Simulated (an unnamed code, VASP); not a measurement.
# Cross-check of SiO2 between VASP and the unnamed code, part 2 of 2

Wanted: the spread between two codes on one cell, functional and k mesh. The cell is taken from a series of runs on this material, whose earlier steps may have relaxed, scaled, displaced or heated it; both programs get it as it stands.

VASP 6.6.1 and the unnamed code.

So far: The starting structure; VASP: relaxation of cell and atoms, PBEsol.

## Step 3: unnamed code: relaxation of cell and atoms, PBEsol

Level of this step: the unnamed code beside VASP: Kohn-Sham DFT, plane waves, PBEsol (unnamed code).

The unnamed code runs on its PAW soft_1 files.

The same cell, functional and mesh now go to the unnamed code.

Contents of input.yaml:

```yaml
crystal:
  lattice:
    - [5.0814999631, 0.0, 0.0]
    - [-2.5407499815, 4.4007080573, 0.0]
    - [0.0, 0.0, 5.5590827781]
  atoms:
    - { symbol: Si, position: [0.0, 0.5, 0.3333333333] }
    - { symbol: Si, position: [0.5, 0.5, 0.6666666667] }
    - { symbol: Si, position: [0.5, 0.0, 0.0] }
    - { symbol: O, position: [0.5844638917, 0.7922319458, 0.8333333333] }
    - { symbol: O, position: [0.7922319458, 0.5844638917, 0.5] }
    - { symbol: O, position: [0.7922319458, 0.2077680542, 0.1666666667] }
    - { symbol: O, position: [0.4155361083, 0.2077680542, 0.8333333333] }
    - { symbol: O, position: [0.2077680542, 0.4155361083, 0.5] }
    - { symbol: O, position: [0.2077680542, 0.7922319458, 0.1666666667] }
kpoints:
  mp_grid: { grid: [6, 6, 4] }
hamiltonian:
  xc: pbesol
  pseudopotentials: { kind: paw, paw: { folder: soft_1 }, xc_functional: pbe }
scf:
  occupations: { method: fixed }
output:
  forces: true
  stress: true
  eigenvalues: true
  write_density: true
  write_potential: true
  elf: true
  volumetric_format: npy
basis:
  ecutwfc: 600.0
relax:
  adjacent_minimum: "off"
  f_tol: 0.001
  max_steps: 60
  cell: { stress_tol: 0.01 }
```

Run with:

```bash
$ dft run input.yaml --threads 4 --pin off --max-ram 16384MiB --backend cpu --events-out ev --progress --plain --runs-dir out
```

Numbers of over 12 decimals in the logs are rounded to 6 here.

The log of the run:

```text
Engine: dft, aarch64-unknown-linux-gnu
Pseudopotentials: kind: paw
Pseudopotential: Si, paw, valence charge 4, recommended cutoff 420 eV (normal), soft_1/Si.paw
Pseudopotential: O, paw, valence charge 6, recommended cutoff 420 eV (normal), soft_1/O.paw
Functional definition: PBEsol
  exchange = pbesol_x
  correlation = pbesol_c
Crystal: 9 atoms, lattice volume = 124.313 Å³
Basis set: ecut = 600 eV, 4145 PW (Γ), exchange–correlation on 90×90×90 points (8 copies of the dense FFT grid, shifted against one another)
Bands: 33, of which v1, the nominal top of the filled ones, is band 24 counted from 1 (23 counted from 0)
Symmetry: 12 space group operations
Space group: P6422 (ITA 181), of the structure as read, at distance tolerance 5.0e-5 Å
k-points: 21 of 144 (time reversal used)
Non-local potential: Si, projectors of the file, l = 0: 2, l = 1: 2, l = 2: 1
Non-local potential: O, projectors of the file, l = 0: 2, l = 1: 2, l = 2: 1
PAW form: soft (Blöchl's): semilocal exchange-correlation on the pseudo side does not see the compensation charge
PAW frozen core: Si, regenerated for the run's functional, and the local potential with it (the file was generated under x = pbe(κ = 0.804, μ = 0.219515), c = pbe(β = 0.066725))
PAW frozen core: O, regenerated for the run's functional, and the local potential with it (the file was generated under x = pbe(κ = 0.804, μ = 0.219515), c = pbe(β = 0.066725))
PAW one-centre angular grid: Si, 110 points (default); XC on 64 Gauss nodes
PAW one-centre angular grid: O, 110 points (default); XC on 64 Gauss nodes
Initial density: superposition of atomic densities (chi_scale 0.1, normalization cell, long waves kept (reshape's long-wave potential 0.02 eV rms))
Initial wavefunctions: pseudopotential atomic-orbital guess
Functional: x = pbesol(κ = 0.804, μ = 0.123457), c = pbesol(β = 0.046)
SCF iter   1: F=—  HF=-5244.438260 eV  |F-HF|=—  |Δ(HF+E_count)|=         —  Δρ=1.20e-1  dr2=1.63e1  ethr=3.10e-3  ⟨swp⟩=5.0  Hψ=3103  notcnv=0  defer=111
preconditioner: auto → Resta (q_TF=auto, 2.328 Å⁻¹)  ε∞=2.7  [insulator: Δε(μ)=6.960 eV  Ē_g=17.815 eV  n_scr=22 (ndim 8)  ℏωp=23.1 eV  f_vac=0.013  ε∞_Penn≈2.7]
SCF iter   2: F=—  HF=-5239.941334 eV  |F-HF|=—  |Δ(HF+E_count)|=    4.50e0  Δρ=4.15e-2  dr2=8.86e-1  ethr=3.10e-3  ⟨swp⟩=3.7  Hψ=1893  notcnv=0  defer=115
SCF iter   3: F=—  HF=-5239.836855 eV  |F-HF|=—  |Δ(HF+E_count)|=   1.04e-1  Δρ=2.01e-2  dr2=2.91e-1  ethr=1.84e-3  ⟨swp⟩=2.0  Hψ=692  notcnv=0  defer=140
SCF iter   4: F=—  HF=-5239.832128 eV  |F-HF|=—  |Δ(HF+E_count)|=   4.73e-3  Δρ=1.58e-3  dr2=2.91e-3  ethr=6.06e-4  ⟨swp⟩=2.9  Hψ=1172  notcnv=0  defer=143
SCF iter   5: F=—  HF=-5239.838283 eV  |F-HF|=—  |Δ(HF+E_count)|=   6.16e-3  Δρ=2.82e-4  dr2=1.55e-4  ethr=6.06e-6  ⟨swp⟩=3.2  Hψ=1092  notcnv=0  defer=146
SCF iter   6: F=—  HF=-5239.838575 eV  |F-HF|=—  |Δ(HF+E_count)|=   2.92e-4  Δρ=6.86e-5  dr2=7.05e-6  ethr=3.23e-7  ⟨swp⟩=2.0  Hψ=1169  notcnv=0  defer=145
SCF iter   7: F=—  HF=-5239.838542 eV  |F-HF|=—  |Δ(HF+E_count)|=   3.29e-5  Δρ=1.01e-5  dr2=9.00e-8  ethr=2.08e-10  ⟨swp⟩=20.7  Hψ=7723  notcnv=0
SCF iter   8: F=-5239.838542 eV  HF=-5239.838542 eV  |F-HF|=1.08e-8  |Δ(HF+E_count)|=   3.17e-7  Δρ=1.81e-6  dr2=4.61e-9  ethr=1.88e-10  ⟨swp⟩=8.2  Hψ=5011  notcnv=0
SCF 1 converged in 8 iterations: F = -5239.838542 eV  dr2 = 4.61e-9
  greatest PAW one-centre occupation: 0.858 electrons in one spin orbital (limit 2), on the O atom at site 5 (counted from 0), in its partial waves of l = 0
relax step   1: F+E_penalty+E_count = -5239.83854198 eV  Δ(F+E_penalty+E_count) = +0.000e0 eV  max|allowed force component| = 2.052e-3 eV/Å  Δτ_max = 0.0000 Å  P = -0.007 GPa  Ω = 124.313 Å³  (8 SCF iters, dr2 threshold 1.00e-7 eV, accepted)
[...]
relax step   2: F+E_penalty+E_count = -5239.83854387 eV  Δ(F+E_penalty+E_count) = -1.888e-6 eV  max|allowed force component| = 1.852e-3 eV/Å  Δτ_max = 0.0001 Å  P = -0.003 GPa  Ω = 124.308 Å³  energy of the carried Pulay correction = +6.553e-7 eV  (4 SCF iters, dr2 threshold 3.68e-10 eV, accepted)
[...]
relax step   3: F+E_penalty+E_count = -5239.83854748 eV  Δ(F+E_penalty+E_count) = -3.610e-6 eV  max|allowed force component| = 2.387e-4 eV/Å  Δτ_max = 0.0002 Å  P = -0.002 GPa  Ω = 124.297 Å³  energy of the carried Pulay correction = +2.093e-6 eV  (5 SCF iters, dr2 threshold 2.14e-10 eV, accepted)
[...]
relax step   4: F+E_penalty+E_count = -5239.83854459 eV  Δ(F+E_penalty+E_count) = +2.896e-6 eV  max|allowed force component| = 2.391e-4 eV/Å  Δτ_max = 0.0000 Å  P = -0.002 GPa  Ω = 124.297 Å³  stress off target by 4.45e-3 GPa  SCF on the basis re-selected at this cell (its energy is not comparable with the rows above)  (6 SCF iters)
basis re-selected at this cell: Δ(F+E_penalty+E_count) = +2.896e-6 eV, ΔP = -0.000 GPa vs the last step (what re-selecting the basis moved, of the pressure what is left beyond the Pulay correction that the steps carried, after the strain that the cell walked since its last selection, with what the two solves' SCF thresholds leave and, on support functions, any second-order correction that the steps lacked; it is no m [...]
SCF converged after 6 iterations
Free energy (F): -5239.838545 eV
Harris-Foulkes:  -5239.838545 eV  (|F-HF|=9.09e-13)
Internal energy: -5239.838545 eV  (E = F + TS)
E sigma→0 (E₀):  -5239.838545 eV
Fermi energy:    1.646754 eV
--- Per-component energies (eV) ---
  E_band       = -251.006109
  E_kinetic    = 1161.581650
  E_local      = -3153.357893  (includes V_loc(G=0)·N_el)
  E_nonlocal   = 383.261700
  E_hartree    = 1161.265957
  E_xc         = -594.314923
  E_vxc        = -690.789102  (∫ρ·V_xc dr)
  E_paw        = -2442.696932  (= ΣΔE_a)
  E_vpaw       = -274.235555  (= ΣTr[D̂ρ^β])
  E_aug_tail   = 0.001223  (compensation charges beyond the density's cutoff)
  E_ewald      = -1755.885737
  E_core_change = 0.306410  (= ΣΔE_core)
  E_smearing   = -0.000000  (= −TS)
  E_closure    = -0.000000  (closes the sum)
  Σ components = -5239.838545   (vs F -5239.838545, Δ=0.00e0)
--- Forces (eV/Å), atoms counted from 1 ---
  atom   1  Si    -0.00000000     0.00000000     0.00000000
  atom   2  Si     0.00000000    -0.00000000     0.00000000
  atom   3  Si    -0.00000000     0.00000000    -0.00000000
  atom   4  O      0.00020707     0.00011955    -0.00000000
  atom   5  O      0.00000000     0.00023910    -0.00000000
  atom   6  O      0.00020707    -0.00011955    -0.00000000
  atom   7  O     -0.00020707    -0.00011955     0.00000000
  atom   8  O     -0.00000000    -0.00023910     0.00000000
  atom   9  O     -0.00020707     0.00011955     0.00000000
  max |Σ_I F_I| component: 1.65e-17 eV/Å
--- Stress (GPa, compression-positive) ---
       -0.001010       0.000000      -0.000000
        0.000000      -0.001010      -0.000000
       -0.000000      -0.000000      -0.004446
  P = ⅓ Tr σ = -0.0022 GPa (-0.022 kbar)
--- Band table (eV; the first three rows and the last of 21) ---
  k-point 0: bands = [... 20 lower, 0.6580, 1.1908, 1.1908, 1.4671, 7.1996, 10.4593, 10.4593, 10.7147, ... 5 higher]
  k-point 1: bands = [... 20 lower, 0.7002, 1.1630, 1.5312, 1.5804, 7.7530, 10.1654, 10.1908, 10.6417, ... 5 higher]
  k-point 2: bands = [... 20 lower, 0.5013, 1.3554, 1.6454, 1.6454, 9.0284, 9.0284, 9.9779, 11.2906, ... 5 higher]
  k-point 20: bands = [... 20 lower, 0.7536, 0.7862, 0.9920, 0.9920, 9.9732, 10.9697, 10.9697, 11.1813, ... 5 higher]
--- Relaxed structure (3 steps of the walk, 3 accepted, 1 SCFs on fresh bases) ---
  F+E_penalty+E_count = -5239.83854459 eV   max|allowed force component| = 2.391e-4 eV/Å   (the final SCF, on the basis selected at the relaxed cell)
  cell:  # Å, volume = 124.2971 Å³
    - [5.080771, -2.886347133506671e-11, 0]
    - [-2.540385, 4.400077, 0]
    - [0.0, 0, 5.559954]
  atoms:
    - { symbol: Si, position: [2.7755575615628914e-17, 0.500000, 0.333333] }
    - { symbol: Si, position: [0.500000, 0.5, 0.666667] }
    - { symbol: Si, position: [0.500000, 0, 0] }
    - { symbol: O, position: [0.584533, 0.792266, 0.833333] }
    - { symbol: O, position: [0.792266, 0.584533, 0.5] }
    - { symbol: O, position: [0.792266, 0.207734, 0.166667] }
    - { symbol: O, position: [0.415467, 0.207734, 0.833333] }
    - { symbol: O, position: [0.207734, 0.415467, 0.5] }
    - { symbol: O, position: [0.207734, 0.792266, 0.166667] }
```

Wall time 15 s (4 threads of Arm Neoverse V1, shared host); peak memory 0.54 GiB.

The column dr2 measures how far the density is from self-consistency, as an energy; F and HF (Harris–Foulkes) agree once it is small.

## Step 4: Side by side

Known differences besides the potentials themselves: fixed occupations in the unnamed code, narrow Gaussian smearing in VASP; the unnamed code makes its cores anew for this functional, VASP keeps those of its PBE data sets; the unnamed code adds a Pulay correction to the stress that steers its cell, VASP none. Total energies have different zeros and are not compared.

The two programs side by side:

```csv
quantity,unnamed code,VASP,difference
volume (Å³),124.30,124.51,-0.17 %
"edge a after relaxation, in the typed setting (Å)",5.081,5.083,-0.04 %
"edge c after relaxation, in the typed setting (Å)",5.560,5.565,-0.09 %
```

## Step 5: Summary of results

* difference in volume (relaxation of cell and atoms, PBEsol): -0.17 %

What this shows: The difference in volume is -0.17 % (relaxation of cell and atoms, PBEsol), within the 1.2 % picked in this series as the mark of a large difference, as far as the stopping tolerances let one tell. 1 further pair of this series is not shown here. Such differences can come from data sets, numerical settings and the points named under the comparisons, not from the functional's error against experiment.

[Lines on the potential files, build, host, timing and source positions are cut from VASP's logs without a mark.]

[Logs are printed without paths, hosts, clocks, repeated set-up lines and the standing remarks that a program may print on its own settings, such as how far it seeks lower states.]

[Hosts, paths, dates, database ids (printed as entryN), source tags and the programs' standing remarks are cut or masked in the printed files.]

[VASP runs that did not converge can be left out without a line of their own.]
